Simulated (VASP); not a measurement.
# A VASP study of NiTe2 (r2SCAN): structure first, properties next

What structure and properties does r2SCAN give NiTe2, and how near are they to the measured ones? The steps: magnetic order: ferromagnetic, magnetic order: antiferromagnetic, q = (0, 0, 1/2), magnetic order: antiferromagnetic, q = (1/2, 1/2, 1/2), magnetic order: antiferromagnetic, q = (1/2, 1/2, 0), the orders side by side, full relaxation (r2SCAN), density, ELF and potential (r2SCAN), band structure (r2SCAN), density of states (r2SCAN), vibrations at Γ (r2SCAN) and band structure (r2SCAN + SOC). The start is a cell from a database of measured crystal structures.

Program: VASP 6.6.1. Level of theory: r2SCAN, spin-polarised from a ferromagnetic start (one magnetic atom a cell); plane waves and PAW (Ni, Te), in the first sound run; inputs show where later runs differ. Results are calculated unless marked as measured.

Experimental background.

“Topological Type-II Dirac Fermions Approaching the Fermi Level in a Transition Metal Dichalcogenide NiTe2” (2018, arxiv:1808.07610) reports for NiTe2, CdI2-type trigonal (1T), by powder XRD, Rietveld (crystals grown from Te solution, 300 K): lattice constant a (a from Rietveld refinement) 3.855 ± 0.0009 Å; Raman mode (Eg (tentative assignment)) about 76 cm⁻¹ [tentative assignment: paper says the peak is probably the Eg mode].

Report form: the programs' logs are mostly left out.

The database entry behind the starting cell is an old determination (1938), so it need not match the best structure at ambient conditions.

**1. The structure**

It takes space group P-3m1 (No. 164, trigonal). The conventional cell has a = 3.869 Å, b = 3.869 Å, c = 5.308 Å, α = 90.00°, β = 90.00°, γ = 120.00°. Nearest to Ni lie 6 Te at 2.60 Å. Nearest to Te lie 3 Ni at 2.60 Å. Farther neighbours and most contacts between anions are not listed.

Coordinates:

```cif
data_structure
_symmetry_space_group_name_H-M 'P 1'
_symmetry_Int_Tables_number 1
_cell_length_a 3.8690
_cell_length_b 3.8690
_cell_length_c 5.3080
_cell_angle_alpha 90.000
_cell_angle_beta 90.000
_cell_angle_gamma 120.000
_cell_volume 68.81
loop_
_atom_site_label
_atom_site_type_symbol
_atom_site_fract_x
_atom_site_fract_y
_atom_site_fract_z
_atom_site_occupancy
Ni1 Ni 0.00000 0.00000 0.00000 1
Te2 Te 0.33333 0.66667 0.25000 1
Te3 Te 0.66667 0.33333 0.75000 1
```

**2. Magnetic order: ferromagnetic**

The properties of a magnet depend on its order, so a few collinear patterns are compared first on the cell as listed, beginning with all moments parallel. r2SCAN adds the kinetic-energy density, costs more than a GGA and is run with LASPH.

INCAR reads:

```
SYSTEM = NiTe2
PREC = Accurate
ENCUT = 400
EDIFF = 1E-06
NELM = 100
ISMEAR = 0
SIGMA = 0.05
LREAL = .FALSE.
ALGO = Normal
METAGGA = R2SCAN
LASPH = .TRUE.
NBANDS = 19
ISPIN = 2
MAGMOM = 1 0 0
LMAXMIX = 4
LORBIT = 11
LWAVE = .FALSE.
LCHARG = .FALSE.
KPAR = 8
ISIF = 2
```

POSCAR reads:

```
NiTe2
1.0
    3.8690000000      0.0000000000      0.0000000000
   -1.9345000000      3.3506522872      0.0000000000
    0.0000000000      0.0000000000      5.3080000000
Ni Te
1 2
Direct
    0.0000000000      0.0000000000      0.0000000000
    0.3333333333      0.6666666667      0.2500000000
    0.6666666667      0.3333333333      0.7500000000
```

KPOINTS reads:

```
Automatic mesh
0
Gamma
7 7 4
0 0 0
```

The projector-augmented-wave data sets are Ni and Te (PBE family, release 64).

The run is started by

```
$ mpirun -np 8 vasp_std
```

It took 29 s on 8 MPI ranks of AMD EPYC 9R45, shared host; peak memory 1.7 GiB.

The k-mesh is coarse for a metal. The PAW data sets were made with PBE, which is usual practice but a small mismatch for other functionals.

This step gave:

```
SCF cycles              : 21
electrons               : 22
bands                   : 19
irreducible k-points    : 28
symmetry operations     : 12
free energy (TOTEN)     : -63.4865 eV
energy at zero smearing : -63.4850 eV
Fermi energy            : 7.820 eV
pressure                : -0.8936 GPa
metallic                : yes
```

The spin moment in the PAW sphere vanishes on all atoms.

Force by atom:

| atom | x (eV/Å) | y (eV/Å) | z (eV/Å) | size |
| --- | --- | --- | --- | --- |
| Ni1 | 0.000 | 0.000 | 0.000 | 0.000 |
| Te2 | 0.000 | 0.000 | -0.310 | 0.310 |
| Te3 | 0.000 | 0.000 | 0.310 | 0.310 |

The moments fall under 0.1 μB, and the mesh shows no gap.

**3. Magnetic order: antiferromagnetic, q = (0, 0, 1/2)**

This step: r2SCAN, spin-polarised from an antiferromagnetic start; plane waves and PAW (Ni, Te) (VASP 6.6.1).

System of this step: NiTe2. Symmetry: P-3m1, No. 164, trigonal system. Conventional cell: a = 3.869 Å, b = 3.869 Å, c = 5.308 Å, α = 90.00°, β = 90.00°, γ = 120.00°. Nearest to Ni lie 6 Te at 2.60 Å. Nearest to Te lie 3 Ni at 2.60 Å. Farther neighbours and most contacts between anions are not listed.

Next, a pattern with opposite moments, which needs a doubled cell; q is given in the reciprocal vectors of the primitive cell.

Edit INCAR of step 2 so:

```diff
@@ -11,5 +11,5 @@
 LASPH = .TRUE.
-NBANDS = 19
+NBANDS = 31
 ISPIN = 2
-MAGMOM = 1 0 0
+MAGMOM = 1 -1 0 0 0 0
 LMAXMIX = 4
```

POSCAR reads:

```
NiTe2
1.0
    3.8690000000      0.0000000000      0.0000000000
   -1.9345000000      3.3506522872      0.0000000000
    0.0000000000      0.0000000000     10.6160000000
Ni Te
2 4
Direct
    0.0000000000      0.0000000000      0.0000000000
    0.0000000000      0.0000000000      0.5000000000
    0.3333333333      0.6666666667      0.1250000000
    0.3333333333      0.6666666667      0.6250000000
    0.6666666667      0.3333333333      0.3750000000
    0.6666666667      0.3333333333      0.8750000000
```

KPOINTS reads:

```
Automatic mesh
0
Gamma
7 7 2
0 0 0
```

The run is started by

```
$ mpirun -np 8 vasp_std
```

Elapsed: 40 s, on 8 MPI ranks; peak memory 2.4 GiB; 4.9 min of CPU time.

Numbers from this step:

| Property | Result |
| --- | --- |
| SCF cycles | 17 |
| electrons | 44 |
| bands | 31 |
| irreducible k-points | 16 |
| free energy (TOTEN) | -126.9734 eV |
| energy at zero smearing | -126.9704 eV |
| pressure | -0.7933 GPa |

The spin moment in the PAW sphere vanishes on all atoms.

Force by atom:

| atom | x (eV/Å) | y (eV/Å) | z (eV/Å) | size |
| --- | --- | --- | --- | --- |
| Ni1 | 0.000 | 0.000 | 0.000 | 0.000 |
| Ni2 | 0.000 | 0.000 | 0.000 | 0.000 |
| Te3 | 0.000 | 0.000 | -0.310 | 0.310 |
| Te4 | 0.000 | 0.000 | -0.310 | 0.310 |
| Te5 | 0.000 | 0.000 | 0.310 | 0.310 |
| Te6 | 0.000 | 0.000 | 0.310 | 0.310 |

The energy lies -0.1 meV an atom from the first pattern, a difference of sampling, since both runs hold the same state. The moments fall under 0.1 μB, and the mesh shows no gap.

**4. Magnetic order: antiferromagnetic, q = (1/2, 1/2, 1/2)**

INCAR is that of step 3.

POSCAR reads:

```
NiTe2
1.0
    7.7380000000      0.0000000000      0.0000000000
    1.9345000000      3.3506522872      0.0000000000
    3.8690000000      0.0000000000      5.3080000000
Ni Te
2 4
Direct
    0.0000000000      0.0000000000      0.0000000000
    0.5000000000      0.0000000000      0.0000000000
    0.7083333333      0.6666666667      0.2500000000
    0.2083333333      0.6666666667      0.2500000000
    0.7916666667      0.3333333333      0.7500000000
    0.2916666667      0.3333333333      0.7500000000
```

KPOINTS reads:

```
Automatic mesh
0
Gamma
7 7 7
0 0 0
```

The run is started by

```
$ mpirun -np 8 vasp_std
```

Wall time 3.7 min (8 MPI ranks); peak memory 4.8 GiB.

This step gave:

```yaml
scf_cycles: 16
irreducible_k_points: 100
symmetry_operations: 4
free_energy_toten: -126.9302 eV
energy_at_zero_smearing: -126.9282 eV
fermi_energy: 7.915 eV
pressure: -0.8362 GPa
```

Force by atom:

| atom | x (eV/Å) | y (eV/Å) | z (eV/Å) | size |
| --- | --- | --- | --- | --- |
| Ni1 | 0.000 | 0.000 | 0.000 | 0.000 |
| Ni2 | 0.000 | 0.000 | 0.000 | 0.000 |
| Te3 | -0.026 | 0.015 | -0.282 | 0.283 |
| Te4 | -0.026 | 0.015 | -0.282 | 0.283 |
| Te5 | 0.026 | -0.015 | 0.282 | 0.283 |
| Te6 | 0.026 | -0.015 | 0.282 | 0.283 |

The energy lies +7.0 meV an atom from the first pattern, a difference of sampling, since both runs hold the same state. The moments fall under 0.1 μB, and the mesh shows no gap.

**5. Magnetic order: antiferromagnetic, q = (1/2, 1/2, 0)**

INCAR is that of step 4.

POSCAR reads:

```
NiTe2
1.0
    7.7380000000      0.0000000000      0.0000000000
    1.9345000000      3.3506522872      0.0000000000
    0.0000000000      0.0000000000      5.3080000000
Ni Te
2 4
Direct
    0.0000000000      0.0000000000      0.0000000000
    0.5000000000      0.0000000000      0.0000000000
    0.8333333333      0.6666666667      0.2500000000
    0.3333333333      0.6666666667      0.2500000000
    0.1666666667      0.3333333333      0.7500000000
    0.6666666667      0.3333333333      0.7500000000
```

KPOINTS reads:

```
Automatic mesh
0
Gamma
7 7 4
0 0 0
```

The run is started by

```
$ mpirun -np 8 vasp_std
```

It took 2 min on 8 MPI ranks; peak memory 3.3 GiB; 15 min of CPU time.

Numbers from this step:

* SCF cycles: 17
* irreducible k-points: 60
* free energy (TOTEN): -126.9462 eV
* energy at zero smearing: -126.9447 eV
* Fermi energy: 7.884 eV
* pressure: -0.7708 GPa

Force by atom:

| atom | x (eV/Å) | y (eV/Å) | z (eV/Å) | size |
| --- | --- | --- | --- | --- |
| Ni1 | 0.000 | 0.000 | 0.000 | 0.000 |
| Ni2 | 0.000 | 0.000 | 0.000 | 0.000 |
| Te3 | -0.024 | 0.014 | -0.320 | 0.322 |
| Te4 | -0.024 | 0.014 | -0.320 | 0.322 |
| Te5 | 0.024 | -0.014 | 0.320 | 0.322 |
| Te6 | 0.024 | -0.014 | 0.320 | 0.322 |

The energy lies +4.2 meV an atom from the first pattern, a difference of sampling, since both runs hold the same state. The moments fall under 0.1 μB, and the mesh shows no gap.

**6. The orders side by side**

This step: collinear orders at r2SCAN; plane waves and PAW (VASP 6.6.1).

No new run; the numbers come from the runs before.

Patterns, by row:

| start | atoms | energy less that of the first (meV/atom) | largest site moment (μB) | end state |
| --- | --- | --- | --- | --- |
| ferromagnetic | 3 | 0 | 0 | non-magnetic |
| antiferromagnetic, q = (0, 0, 1/2) | 6 | -0.1 | 0 | non-magnetic |
| antiferromagnetic, q = (1/2, 1/2, 1/2) | 6 | 7 | 0 | non-magnetic |
| antiferromagnetic, q = (1/2, 1/2, 0) | 6 | 4.2 | 0 | non-magnetic |

All patterns lost their moments. Runs that ended non-magnetic differ by up to 7.0 meV an atom among themselves, which is the error from the unlike meshes of the cells. The session goes on with moments started at or near zero.

**7. Full relaxation (r2SCAN)**

This step: r2SCAN, zero-moment start; plane waves and PAW (Ni, Te) (VASP 6.6.1).

System of this step: NiTe2. Symmetry: P-3m1, No. 164, trigonal system. The conventional cell has a = 3.869 Å, b = 3.869 Å, c = 5.308 Å, α = 90.00°, β = 90.00°, γ = 120.00°. Nearest to Ni lie 6 Te at 2.60 Å. Nearest to Te lie 3 Ni at 2.60 Å. Farther neighbours and most contacts between anions are not listed.

The start need not lie at this functional's minimum. ISIF = 3 frees volume, shape and positions, and EDIFFG sets the threshold on forces and stress at which the search stops.

Edit INCAR of step 5 so:

```diff
@@ -11,5 +11,5 @@
 LASPH = .TRUE.
-NBANDS = 31
+NBANDS = 18
 ISPIN = 2
-MAGMOM = 1 -1 0 0 0 0
+MAGMOM = -0 -0 -0
 LMAXMIX = 4
@@ -19,2 +19,5 @@
 KPAR = 8
-ISIF = 2
+IBRION = 2
+NSW = 60
+ISIF = 3
+EDIFFG = -0.01
```

POSCAR reads:

```
NiTe2
1.0
    3.8690000000      0.0000000000      0.0000000000
   -1.9345000000      3.3506522872      0.0000000000
    0.0000000000      0.0000000000      5.3080000000
Ni Te
1 2
Direct
    0.0000000000      0.0000000000      0.0000000000
    0.3333333333      0.6666666667      0.2500000000
    0.6666666667      0.3333333333      0.7500000000
```

KPOINTS is that of step 5.

The run is started by

```
$ mpirun -np 8 vasp_std
```

It took 2.9 min on 8 MPI ranks; peak memory 1.9 GiB; 22 min of CPU time.

This run allows spin, but its moments start at zero, where symmetry between the spins tends to hold them, although Ni can carry a moment. The bonds form layers, held to each other by dispersion, which r2SCAN holds only at short range, so the spacing between them may come out too wide. The run keeps the 12 symmetry operations of its start, so it cannot find a distortion of lower symmetry.

The steps of the relaxation:

| step | energy less that of the first step (eV) | largest force (eV/Å) | pressure (GPa) | volume (Å³) |
| --- | --- | --- | --- | --- |
| 1 | 0.0000 | 0.3103 | -0.87 | 68.81 |
| 2 | -0.0049 | 0.0436 | 1.04 | 67.58 |
| 3 | -0.0059 | 0.1222 | 0.39 | 67.92 |
| 4 | -0.0059 | 0.1152 | 0.53 | 67.89 |
| 5 | -0.0085 | 0.0577 | 0.35 | 68.28 |
| 6 | -0.0097 | 0.0159 | 0.16 | 68.78 |
| 7 | -0.0107 | 0.0281 | -0.20 | 69.16 |
| 8 | -0.0108 | 0.0567 | -0.43 | 69.42 |
| 9 | -0.0113 | 0.0495 | -0.30 | 69.40 |
| 10 | -0.0116 | 0.0313 | -0.11 | 69.37 |
| 11 | -0.0117 | 0.0187 | -0.05 | 69.30 |
| 12 | -0.0117 | 0.0036 | 0.08 | 69.22 |
| 13 | -0.0117 | 0.0083 | 0.04 | 69.25 |

| conventional cell, symmetrised | before | after | change |
| --- | --- | --- | --- |
| a (Å) | 3.869 | 3.853 | -0.4 % |
| b (Å) | 3.869 | 3.853 | -0.4 % |
| c (Å) | 5.308 | 5.386 | +1.5 % |
| volume (Å³/atom) | 22.94 | 23.08 | +0.6 % |

The atoms that moved most (Å, as changes of fractional coordinates times the final cell):

| atom | dx | dy | dz | length |
| --- | --- | --- | --- | --- |
| Te2 | 0.000 | 0.000 | -0.041 | 0.041 |
| Te3 | 0.000 | 0.000 | 0.041 | 0.041 |

The relaxed structure:

```xyz
3
Lattice="3.8532 0.0000 0.0000 -1.9266 3.3369 0.0000 0.0000 0.0000 5.3858" Properties=species:S:1:pos:R:3 pbc="T T T"
Ni    0.0000    0.0000    0.0000
Te    0.0000    2.2246    1.3059
Te    1.9266    1.1123    4.0799
```

This step gave:

```yaml
electrons: 22
bands: 18
irreducible_k_points: 28
symmetry_operations: 12
free_energy_toten: -63.4982 eV
energy_at_zero_smearing: -63.4969 eV
fermi_energy: 7.792 eV
pressure: 0.03772 GPa
scf_cycles_over_all_ionic_steps: 123
```

It ends with a largest force of 0.008 eV/Å and a pressure of 0.04 GPa.

**8. Density, ELF and potential (r2SCAN)**

The relaxed cell gets a fresh self-consistent run, on a basis set for its own volume, to fix the density and to check the remaining stress.

Edit INCAR of step 7 so:

```diff
@@ -17,7 +17,5 @@
 LWAVE = .FALSE.
-LCHARG = .FALSE.
-KPAR = 8
-IBRION = 2
-NSW = 60
-ISIF = 3
-EDIFFG = -0.01
+LCHARG = .TRUE.
+ISIF = 2
+LELF = .TRUE.
+LVHAR = .TRUE.
```

POSCAR reads:

```
NiTe2
1.0
    3.8531728570      0.0000000000      0.0000000000
   -1.9265864285      3.3369455793      0.0000000000
    0.0000000000      0.0000000000      5.3857728492
Ni Te
1 2
Direct
    0.0000000000      0.0000000000      0.0000000000
    0.3333333333      0.6666666667      0.2424745446
    0.6666666667      0.3333333333      0.7575254554
```

KPOINTS is that of step 7.

The run is started by

```
$ mpirun -np 8 vasp_std
```

The job ended after 23 s (8 MPI ranks; peak memory 0.85 GiB).

With spin, VASP writes an ELF for each channel.

This step gave:

* SCF cycles: 15
* bands: 24
* free energy (TOTEN): -63.4987 eV
* energy at zero smearing: -63.4974 eV
* pressure: 0.06919 GPa
* moment of the cell, from the last line of the log: 0 μB

Valence electrons inside each PAW sphere by angular momentum. Sphere charges, by row:

| atom | s (e) | p (e) | d (e) | tot (e) |
| --- | --- | --- | --- | --- |
| Ni1 | 0.447 | 0.53 | 8.387 | 9.364 |
| Te2 | 1.406 | 1.907 | 0.06 | 3.374 |
| Te3 | 1.406 | 1.907 | 0.06 | 3.374 |

ELF of up spins in the ac plane at fractional y = 0.000, with atoms of Ni within 0.2 Å of it. It is the smooth field of the valence electrons, not physical close to the nuclei.

Ten even steps from '0' (0.00) to '9' (0.78), each cell a mean:
```
00123444443200
00234666654210
22246888876322
22358999987422
22368999997532
11357999987421
01236899875311
00023566643100
00001233321000
00001233221000
00013455542100
00135788864210
11257999986421
22358999997532
22358999997532
22247888886422
11235677764321
00123444443200
00122333332200
```
Columns run along a (3.9 Å), rows up along c (5.4 Å). Atoms in or near the plane, at fractional coordinates: Ni at (0.00, 0.00).

Electrostatic potential energy in the ac plane at fractional y = 0.000, with atoms of Ni within 0.2 Å of it. With pseudopotentials it is smooth inside the atoms' cores, unlike the true potential.

Ten even steps from '_' (-68 eV) to '@' (4 eV), each cell a mean:
```
____++%%@@@@@@@@@@@@@@##--__
::==##%%@@@@@@@@@@@@@@%%**--
##%%%%@@@@@@%%%%@@@@@@@@%%##
@@@@@@@@@@%%%%%%%%@@@@@@@@@@
@@@@@@@@@@%%%%%%%%@@@@@@@@@@
@@@@@@@@@@@@%%%%%%@@@@@@@@@@
@@@@@@@@@@@@@@@@@@@@@@@@@@@@
@@@@@@@@@@@@@@@@@@@@@@@@@@@@
@@@@@@@@@@@@@@@@@@@@@@@@@@@@
@@@@@@@@@@@@@@@@@@@@@@@@@@@@
@@@@@@@@@@@@@@@@@@@@@@@@@@@@
@@@@@@@@@@@@@@@@@@@@@@@@@@@@
@@@@@@@@@@@@%%%%%%@@@@@@@@@@
@@@@@@@@@@%%%%%%%%@@@@@@@@@@
@@@@@@@@@@%%%%%%%%@@@@@@@@@@
%%%%@@@@@@@@%%%%%%@@@@@@%%%%
==++##%%@@@@@@@@@@@@@@%%##++
__..++%%@@@@@@@@@@@@@@##==__
____==%%@@@@@@@@@@@@@@##::__
```
Columns run along a (3.9 Å; values clipped at the 3rd and 97th percentile), rows up along c (5.4 Å). Atoms in or near the plane, at fractional coordinates: Ni at (0.00, 0.00).

Valence density in the ac plane at fractional y = 0.000, with atoms of Ni within 0.2 Å of it. It is the smooth field of the valence electrons, not physical close to the nuclei.

Ten steps, logarithmic in the rise over the least value, from '0' (0 e/Å³) to '9' (13 e/Å³), each cell a mean:
```
98632211122478
76422222222357
43222222222234
22222222222222
11112222222111
00111222221100
00011122211000
00000111110000
00000111100000
00000111100000
00000111110000
00001111111000
00011222221100
11112222221111
11122222222111
33222222222223
65322222222346
98532211122468
99632111122479
```
Columns run along a (3.9 Å), rows up along c (5.4 Å). Atoms in or near the plane, at fractional coordinates: Ni at (0.00, 0.00).

In this run the pressure is 0.07 GPa, small enough to go on.

[end of part 1 of 2]

[Lines on the potential files, build, host, timing and source positions are cut from VASP's logs without a mark.]

[Logs are printed without paths, hosts, clocks, repeated set-up lines and the standing remarks that a program may print on its own settings, such as how far it seeks lower states.]

[Hosts, paths, dates, database ids (printed as entryN), source tags and the programs' standing remarks are cut or masked in the printed files.]

[A measured line is paired with the nearest computed mode of its activity, which favours agreement.]

[In band tables of VASP the shares of atoms and orbitals are scaled to a sum of 1 inside the atoms' spheres.]
